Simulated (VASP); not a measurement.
## TiAu: pressure against volume, fitted and tested on a withheld row

System: TiAu, 2 Ti and 2 Au in the cell, space group Pmma. From the study “TiAu with r2SCAN: from relaxation to properties”.

Method: r2SCAN; plane waves and PAW (Ti_sv, Au) (VASP 6.6.1). Settings shared by all rows: PAW datasets (Ti_sv, Au), PAW release PBE 64, 4×7×4 k-mesh, ENCUT 400 eV, ISMEAR 1, SIGMA 0.2 eV. Spin-orbit coupling is left out, and with elements this heavy it would split and shift bands near the Fermi level. The k-sampling is coarse for a metal, so the Fermi level, pressures and the shape of the cell carry errors. Modes at Γ alone can't show that the crystal is stable at other wave vectors. No search among competing phases was made, and a listed structure need not be the one stable at ambient conditions. All values are for a static lattice at zero temperature.

Each row is one run; the cell is scaled evenly and the fractional positions agree within 0.0002.

The table, with one value held back:

```csv
volume (Å³/atom),pressure (GPa)
15.707,11.60
16.041,7.27
16.375,3.40
16.709,-0.05
17.043,-3.12
17.378,?
17.712,-8.28
```

What pressure should the row at volume = 17.378 Å³/atom hold? Fit a suitable law to the other rows.

**Law.** The bulk modulus is B = −dP/d ln V, and it changes with volume, so the pressure is fitted as a parabola in u = ln(V/16.709). In symbols, P = c0 + c1 u + c2 u², with pressure in GPa.

**Fit.** Least squares on 6 rows gives c0 = -0.053797, c1 = -163.881 and c2 = 393.311.

| volume (Å³/atom) | u | computed | fit | computed − fit |
| --- | --- | --- | --- | --- |
| 15.707 | -0.061841 | 11.60 | 11.585 | 0.015 |
| 16.041 | -0.0408 | 7.27 | 7.287 | -0.017 |
| 16.375 | -0.020192 | 3.40 | 3.416 | -0.016 |
| 16.709 | 0 | -0.05 | -0.054 | 0.004 |
| 17.043 | 0.019792 | -3.12 | -3.143 | 0.023 |
| 17.712 | 0.058295 | -8.28 | -8.271 | -0.009 |

At V = 16.709, where u = 0, the slope gives B = −dP/d ln V = 164 GPa. The fit crosses zero pressure at u = -3.3e-4, V = 16.7 Å³/atom.

Shape and fractional positions are held, so this modulus can lie above that of a cell free to relax.

**Prediction.** At volume = 17.378 Å³/atom, u = 0.039258, so the law predicts -5.881 GPa. The computed value is -5.86 GPa, 0.021 above the prediction (0.4 % of it). The row lies between fitted rows, so this is an interpolation. The miss is 1.4 times the rms residual of the fit, 0.015.

Measured cost of this study's runs, whether or not they are used above (VASP, SCF, r2SCAN, TiAu, 4 atoms, k-mesh 4×7×4, cutoff 400 eV): 7 runs, 45 to 62 s each, on 4 MPI ranks of Intel Xeon Platinum 8375C at 2.90GHz (Ice Lake), shared host.

[Lines on the potential files, build, host, timing and source positions are cut from VASP's logs without a mark.]

[Logs are printed without paths, hosts, clocks, repeated set-up lines and the standing remarks that a program may print on its own settings, such as how far it seeks lower states.]

[Hosts, paths, dates, database ids (printed as entryN), source tags and the programs' standing remarks are cut or masked in the printed files.]

[A measured line is paired with the nearest computed mode of its activity, which favours agreement.]

[In band tables of VASP the shares of atoms and orbitals are scaled to a sum of 1 inside the atoms' spheres.]
